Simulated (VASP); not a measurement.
Set up this calculation in VASP 6.6.1, as the native input.

| Item | Value |
| --- | --- |
| Task | single point |
| Functional | r2SCAN |
| Potentials or basis | VASP PAW PBE potentials, release 64 (Si) |
| Cutoff | 520 eV |
| k mesh | 12 × 12 × 4 |
| Occupations | gaussian, width 0.05 eV |
| Spin | no spin polarisation |
| Dipole correction | no |
| Further INCAR settings | ALGO = Normal; EDIFF = 1e-06; NBANDS = 16 |

Si:

```
CELL_PARAMETERS angstrom
3.83191 0.00000 0.00000
-1.91595 3.31853 0.00000
0.00000 0.00000 6.34182
ATOMIC_POSITIONS crystal
Si 0.33333 0.66667 0.10567
Si 0.66667 0.33333 0.56309
Si 0.33333 0.66667 0.43691
Si 0.66667 0.33333 0.93691
```

This cell differs from its parent crystal: atom 1 (Si) moved +0.270 Å along Cartesian [0 0 1].

The input as run:

POSCAR

```
Si
1.0
    3.8319083582      0.0000000000      0.0000000000
   -1.9159541791      3.3185299832      0.0000000000
    0.0000000000      0.0000000000      6.3418199288
Si
4
Direct
    0.3333333333      0.6666666667      0.1056654081
    0.6666666667      0.3333333333      0.5630908785
    0.3333333333      0.6666666667      0.4369091215
    0.6666666667      0.3333333333      0.9369091215
```

INCAR.step1

```
PREC = Accurate
ENCUT = 520
ISMEAR = 0
SIGMA = 0.05
LREAL = F
LASPH = T
NELM = 100
NBANDS = 16
GGA = PE
ALGO = Normal
EDIFF = 1E-4
LWAVE = T
LCHARG = F
```

INCAR.step2

```
PREC = Accurate
ENCUT = 520
EDIFF = 1E-6
ISMEAR = 0
SIGMA = 0.05
LREAL = F
LASPH = T
NELM = 100
ALGO = Normal
ISIF = 2
LWAVE = F
LCHARG = F
METAGGA = R2SCAN
LMIXTAU = T
NBANDS = 16
ISTART = 1
```

KPOINTS

```
Automatic mesh
0
Gamma
  12 12 4
```

Potentials or basis: VASP PAW PBE potentials, release 64 (Si).

Launch:

```sh
$ cat potpaw_PBE.64/Si/POTCAR > POTCAR
$ cp INCAR.step1 INCAR
$ mpirun -np 1 vasp_std > vasp.out
$ cp INCAR.step2 INCAR
$ mpirun -np 1 vasp_std > vasp.out
```

It gave:

| Property | Result |
| --- | --- |
| Pressure | 1.5 GPa |
| Largest force | 5.737 eV/Å |
| Band gap on the k mesh | zero (bands 8 and 9 overlap by 0.08 eV) |

Caveat: the cell differs from its parent crystal (atom 1 (Si) moved +0.270 Å along Cartesian [0 0 1]); semilocal functionals underestimate gaps, so a narrow gap can read as zero; the PAW data sets were made with another functional, which shifts forces and pressure a little.

Wall time 2.7 min on 1 thread of Intel Xeon 6975P-C, with other jobs on the host, peak memory 0.22 GiB.
